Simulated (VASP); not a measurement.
# CaGaSnH (P3m1) in VASP: single point with PBEsol

Aim: the single point of CaGaSnH with PBEsol.

All numbers are computed with VASP 6.6.1; they aren't measurements. Logs are shortened: lines on timing, memory, paths and dates and some standing lists are left out, and cuts for length are marked.

### 1 The cell of the first run

The structure is trigonal, space group P3m1 (No. 156). Conventional cell: a = 4.495 Å, b = 4.495 Å, c = 5.216 Å, α = 90.00°, β = 90.00°, γ = 120.00°. Within 3.5 Å of Ca (site symmetry 3m) lie 3 H at 2.60 Å and 3 Ga at 3.28 Å and 3 Sn at 3.49 Å. Within 2.4 Å of Ga (site symmetry 3m) lie 1 H at 1.81 Å. Sn (site symmetry 3m) has 3 Ga at 2.74 Å and 6 Ca at 3.49 to 3.88 Å and 6 H at 3.62 to 3.74 Å within 3.9 Å. Within 2.4 Å of H (site symmetry 3m) lie 1 Ga at 1.81 Å.

### 2 Single point, PBEsol (strain +0.025 along x and y, +0.050 along z)

Contents of INCAR:

```
SYSTEM = CaGaSnH
  ALGO = Normal
  EDIFF = 1E-6
  ENCUT = 500
  GGA = PS
  GGA_COMPAT = .False.
  ISIF = 2
  ISMEAR = 0
  LASPH = .True.
  LCHARG = .False.
  LREAL = .False.
  LWAVE = .False.
  NBANDS = 27
  NELM = 120
  PREC = Accurate
  SIGMA = 0.03
```

Contents of KPOINTS:

```
k-points
0
Gamma
  12 12 8
  0 0 0
```

Contents of POSCAR:

```
CaGaSnH
1.0
    4.4948279580      0.0000000000      0.0000000000
   -2.2474139790      3.8926351973      0.0000000000
    0.0000000000      0.0000000000      5.2162950000
Ca Ga Sn H
1 1 1 1
Direct
    0.3333333333      0.6666666667      0.0000000000
    0.0000000000      0.0000000000      0.6164000000
    0.6666666667      0.3333333333      0.4465000000
    0.0000000000      0.0000000000      0.9640000000
```

Potentials or basis: VASP PAW PBE potentials, release 64 (Ca_sv, Ga_d, Sn_d, H).

The run is started by

```console
cat potpaw_PBE.64/Ca_sv/POTCAR potpaw_PBE.64/Ga_d/POTCAR potpaw_PBE.64/Sn_d/POTCAR potpaw_PBE.64/H/POTCAR > POTCAR
mpirun -np 1 vasp_std > vasp.out
```

OUTCAR:

```text
SYSTEM = CaGaSnH
   EDIFF = 1E-6
   ENCUT = 500
   GGA = PS
   ISIF = 2
   ISMEAR = 0
   LASPH = .True.
   LREAL = .False.
   NELM = 120
   PREC = Accurate

 ion  position               nearest neighbor table
   1  0.333  0.667  0.000-
   2  0.000  0.000  0.616-   4 1.81   3 2.74   3 2.74   3 2.74
   3  0.667  0.333  0.447-   2 2.74   2 2.74   2 2.74
   4  0.000  0.000  0.964-   2 1.81

  LATTYP: Found a hexagonal cell.
 ALAT       =     4.4948279580
 C/A-ratio  =     1.1605104909

  Lattice vectors:

 A1 = (   4.4948279580,   0.0000000000,   0.0000000000)
 A2 = (  -2.2474139790,   3.8926351973,   0.0000000000)
 A3 = (   0.0000000000,   0.0000000000,   5.2162950000)

Analysis of symmetry for initial positions (statically):
=====================================================================
 Subroutine PRICEL returns:
 Original cell was already a primitive cell.

 Routine SETGRP: Setting up the symmetry group for a
 hexagonal supercell.

 Subroutine GETGRP returns: Found  6 space group operations
 (whereof  6 operations were pure point group operations)
 out of a pool of 24 trial point group operations.

The static configuration has the point symmetry C_3v.

Analysis of symmetry for dynamics (positions and initial velocities):
=====================================================================
 Subroutine PRICEL returns:
 Original cell was already a primitive cell.

 Routine SETGRP: Setting up the symmetry group for a
 hexagonal supercell.

 Subroutine GETGRP returns: Found  6 space group operations
 (whereof  6 operations were pure point group operations)
 out of a pool of 24 trial point group operations.

The dynamic configuration has the point symmetry C_3v.

 Subroutine INISYM returns: Found  6 space group operations
 (whereof  6 operations are pure point group operations),
 and found     1 'primitive' translations

----------------------------------------------------------------------------------------

                                     Primitive cell

  volume of cell :      91.2681

  direct lattice vectors                    reciprocal lattice vectors
     4.494827958  0.000000000  0.000000000     0.222477926  0.128447690  0.000000000
    -2.247413979  3.892635197  0.000000000     0.000000000  0.256895380  0.000000000
     0.000000000  0.000000000  5.216295000     0.000000000  0.000000000  0.191706949

  length of vectors
     4.494827958  4.494827958  5.216295000     0.256895380  0.256895380  0.191706949

  position of ions in fractional coordinates (direct lattice)
     0.333333333  0.666666667  0.000000000
     0.000000000  0.000000000  0.616400000
     0.666666667  0.333333333  0.446500000
     0.000000000  0.000000000  0.964000000

  ion indices of the primitive-cell ions
   primitive index   ion index
                 1           1
                 2           2
                 3           3
                 4           4

----------------------------------------------------------------------------------------

 KPOINTS: k-points

Automatic generation of k-mesh.
 Grid dimensions read from file:
 generate k-points for:   12   12    8

 Generating k-lattice:

  Cartesian coordinates                     Fractional coordinates (reciprocal lattice)
     0.018539827  0.010703974  0.000000000     0.083333333 -0.000000000  0.000000000
     0.000000000  0.021407948  0.000000000     0.000000000  0.083333333  0.000000000
     0.000000000  0.000000000  0.023963369     0.000000000  0.000000000  0.125000000

  Length of vectors
     0.021407948  0.021407948  0.023963369

  Shift w.r.t. Gamma in fractional coordinates (k-lattice)
     0.000000000  0.000000000  0.000000000

 Subroutine IBZKPT returns following result:
 ===========================================

 Found    131 irreducible k-points:

 Following reciprocal coordinates:
            Coordinates               Weight
  0.000000  0.000000  0.000000      1.000000
  0.083333 -0.000000  0.000000      6.000000
  0.166667  0.000000  0.000000      6.000000
  0.250000 -0.000000  0.000000      6.000000
  0.333333  0.000000  0.000000      6.000000
  0.416667  0.000000  0.000000      6.000000
[... 16 lines left out ...]
  0.166667  0.000000  0.125000      6.000000
  0.000000  0.166667  0.125000      6.000000
 [... further k-points ...]
   k-points           NKPTS =    131   k-points in BZ     NKDIM =    131   number of bands    NBANDS=     27
   number of dos      NEDOS =    301   number of ions     NIONS =      4
   total plane-waves  NPLWV =  51840
   dimension x,y,z NGX =    36 NGY =   36 NGZ =   40
   dimension x,y,z NGXF=    72 NGYF=   72 NGZF=   80
   ions per type =               1   1   1   1
   NGX,Y,Z   is equivalent  to a cutoff of  13.31, 13.31, 12.75 a.u.
   NGXF,Y,Z  is equivalent  to a cutoff of  26.63, 26.63, 25.50 a.u.
 SYSTEM =  CaGaSnH
   PREC   = accura    normal or accurate (medium, high low for compatibility)
   ISTART =      0    job   : 0-new  1-cont  2-samecut
   ICHARG =      2    charge: 1-file 2-atom 10-const
   ISPIN  =      1    spin polarized calculation?
   LNONCOLLINEAR =      F non collinear calculations
   LSORBIT =      F    spin-orbit coupling
   LASPH  =      T    aspherical Exc in radial PAW
   ENCUT  =  500.0 eV  36.75 Ry    6.06 a.u.   8.20  8.20  9.51*2*pi/ulx,y,z
   NELM   =    120;   NELMIN=  2; NELMDL= -5     # of ELM steps
   EDIFF  = 0.1E-05   stopping-criterion for ELM
   LREAL  =      F    real-space projection
   EDIFFG = 0.1E-04   stopping-criterion for IOM
   NSW    =      0    number of steps for IOM
   IBRION =     -1    ionic relax: 0-MD 1-quasi-New 2-CG
   NFREE  =      0    steps in history (QN), initial steepest desc. (CG)
   ISIF   =      2    stress and relaxation
   ISYM   =      2    0-nonsym 1-usesym 2-fastsym
   POTIM  = 0.5000    time-step for ionic-motion
   TEBEG  =    0.0;   TEEND  =   0.0 temperature during run
   PSTRESS=    0.0 pullay stress
   NELECT =      38.0000    total number of electrons
   NUPDOWN=      -1.0000    fix difference up-down
   EMIN   =  10.00;   EMAX   =-10.00  energy-range for DOS
   EFERMI =   0.00;   METHOD = LEGACY
   ISMEAR =     0;   SIGMA  =   0.03  broadening in eV -4-tet -1-fermi 0-gaus
   EFERMI_NEDOS =   21; number of points for ismear=-14 and -15
   IALGO  =     38    algorithm
   IMIX   =      4    mixing-type and parameters
     AMIX     =   0.40;   BMIX     =  1.00
     AMIX_MAG =   1.60;   BMIX_MAG =  1.00
  volume/ion in A,a.u.               =      22.82       153.98
  Fermi-wavevector in a.u.,A,eV,Ry     =   1.222446  2.310088 20.332199  1.494374
  Thomas-Fermi vector in A             =   2.357593
   LORBIT       =      0    0 simple, 1 ext, 2 COOP (PROOUT), +10 PAW based schemes
   GGA     = PS    functional components
   LHFCALC =     F    Hartree Fock is set to
   AEXX    =    0.0000 exact exchange contribution
   IVDW    =     0    specifies the selected vdW correction
   LEPSILON=     F    determine dielectric tensor
   LRPA    =     F    only Hartree local field effects (RPA)
 non-spin polarized calculation
 Gauss-broadening in eV      SIGMA  =   0.03
  energy-cutoff  :      500.00
  volume of cell :       91.27
 maximum number of plane-waves:      2348
 NGX is ok and might be reduce to    36
   NGX = 17   NGY = 17   NGZ = 19

 number of electron      38.0000012 magnetization

 Free energy of the ion-electron system (eV)
  ---------------------------------------------------
  ext. energy  EPLUGINS =         0.00000000
  ---------------------------------------------------
  free energy    TOTEN  =       -14.47223859 eV

  energy without entropy =      -14.47218719  energy(sigma->0) =      -14.47221289

 E-fermi :   4.4444     XC(G=0):  -9.3334

 val. band max:        4.4271595067   @ k =   0.0000   0.0000   0.5000
 cond. band min:       4.4761278407   @ k =   0.4167   0.0000   0.1250
 fundamental gap:      0.0489683340
 Fermi energy:         4.4443541032

 k-point     1 :       0.0000    0.0000    0.0000
  band No.  band energies     occupation
      1     -37.6620      2.00000
      2     -18.7588      2.00000
      3     -18.6988      2.00000
      4     -18.6988      2.00000
      5     -16.7761      2.00000
      6     -16.7761      2.00000
[... 19 lines left out ...]
     26       7.6110      0.00000
     27       7.6110      0.00000

 k-point     2 :       0.0833   -0.0000    0.0000
  band No.  band energies     occupation
      1     -37.6619      2.00000
      2     -18.7586      2.00000
      3     -18.7008      2.00000
      4     -18.6993      2.00000
      5     -16.7762      2.00000
      6     -16.7756      2.00000
[... 19 lines left out ...]
     26       7.9443      0.00000
     27       7.9644      0.00000

 k-point     3 :       0.1667    0.0000    0.0000
  band No.  band energies     occupation
      1     -37.6616      2.00000
      2     -18.7582      2.00000
      3     -18.7062      2.00000
      4     -18.7005      2.00000
      5     -16.7767      2.00000
      6     -16.7741      2.00000
[... 19 lines left out ...]
     26       8.2921      0.00000
     27       8.6995      0.00000

 k-point     4 :       0.2500   -0.0000    0.0000
  band No.  band energies     occupation
      1     -37.6613      2.00000
      2     -18.7577      2.00000
      3     -18.7136      2.00000
      4     -18.7021      2.00000
      5     -16.7773      2.00000
      6     -16.7722      2.00000
[... 19 lines left out ...]
     26       8.7193      0.00000
     27       8.9720      0.00000
[... 516 lines left out ...]
      4     -18.6993      2.00000
      5     -16.7763      2.00000
      6     -16.7756      2.00000
[... 19 lines left out ...]
     26       7.7432      0.00000
     27       8.3192      0.00000

 k-point    23 :       0.1667    0.0000    0.1250
  band No.  band energies     occupation
      1     -37.6616      2.00000
      2     -18.7588      2.00000
      3     -18.7062      2.00000
      4     -18.7004      2.00000
      5     -16.7766      2.00000
      6     -16.7742      2.00000
[... 19 lines left out ...]
     26       8.0742      0.00000
     27       9.1474      0.00000

 k-point    24 :       0.0000    0.1667    0.1250
  band No.  band energies     occupation
      1     -37.6616      2.00000
      2     -18.7588      2.00000
      3     -18.7062      2.00000
      4     -18.7005      2.00000
      5     -16.7767      2.00000
      6     -16.7741      2.00000
[... 19 lines left out ...]
     26       8.2067      0.00000
     27       8.6299      0.00000

 [... further k-points ...]

------------------------ aborting loop because EDIFF is reached ----------------------------------------

  FORCE on cell =-STRESS in cart. coord.  units (eV):
  Direction    XX          YY          ZZ          XY          YZ          ZX
  --------------------------------------------------------------------------------------
  -------------------------------------------------------------------------------------
  Total       -3.1238413     -3.1238413     -3.1688998     -0.0000000     -0.0000000      0.0000000
  in kB      -54.8378762    -54.8378762    -55.6288605     -0.0000000     -0.0000000      0.0000000
  external PRESSURE =     -55.1015377 kB  Pullay stress =       0.0000000 kB

 VOLUME and BASIS-vectors are now :
 -----------------------------------------------------------------------------
  energy-cutoff  :      500.00
  volume of cell :       91.27
      direct lattice vectors                 reciprocal lattice vectors
     4.494827958  0.000000000  0.000000000     0.222477926  0.128447690  0.000000000
    -2.247413979  3.892635197  0.000000000     0.000000000  0.256895380  0.000000000
     0.000000000  0.000000000  5.216295000     0.000000000  0.000000000  0.191706949

 POSITION                                       TOTAL-FORCE (eV/Angst)
 -----------------------------------------------------------------------------------
     -0.00000      2.59509      0.00000         0.000000     -0.000000     -0.083656
      0.00000      0.00000      3.21532        -0.000000      0.000000      0.100861
      2.24741      1.29755      2.32908        -0.000000      0.000000      0.308911
      0.00000      0.00000      5.02851         0.000000     -0.000000     -0.326116
 -----------------------------------------------------------------------------------
    total drift:                                0.000000      0.000000      0.000650

  FREE ENERGIE OF THE ION-ELECTRON SYSTEM (eV)
  ---------------------------------------------------
  free  energy   TOTEN  =       -14.4722385940 eV

  energy  without entropy=      -14.4721871886  energy(sigma->0) =      -14.47221289
```

Wall time 5.3 min (1 thread of Intel Xeon 8481C, shared host); peak memory 0.48 GiB.

Results:

```
Free energy            : -14.4722 eV
Pressure               : -5.5 GPa
Largest force          : 0.326 eV/Å
Band gap on the k mesh : 0.05 eV (least direct gap 0.28 eV)
```

Forces on the atoms (eV/Å):
```
Ca   0.000  0.000 -0.084
Ga   0.000  0.000  0.101
Sn   0.000  0.000  0.309
H    0.000  0.000 -0.326
```

Caveat: the cell differs from its parent crystal (strain +0.025 along x and y, +0.050 along z); the cell stands under tension; the PAW data sets were made with another functional, which shifts forces and pressure a little; spin-orbit coupling is left out, which moves the levels of the heavy elements. A k mesh can miss the band edges.
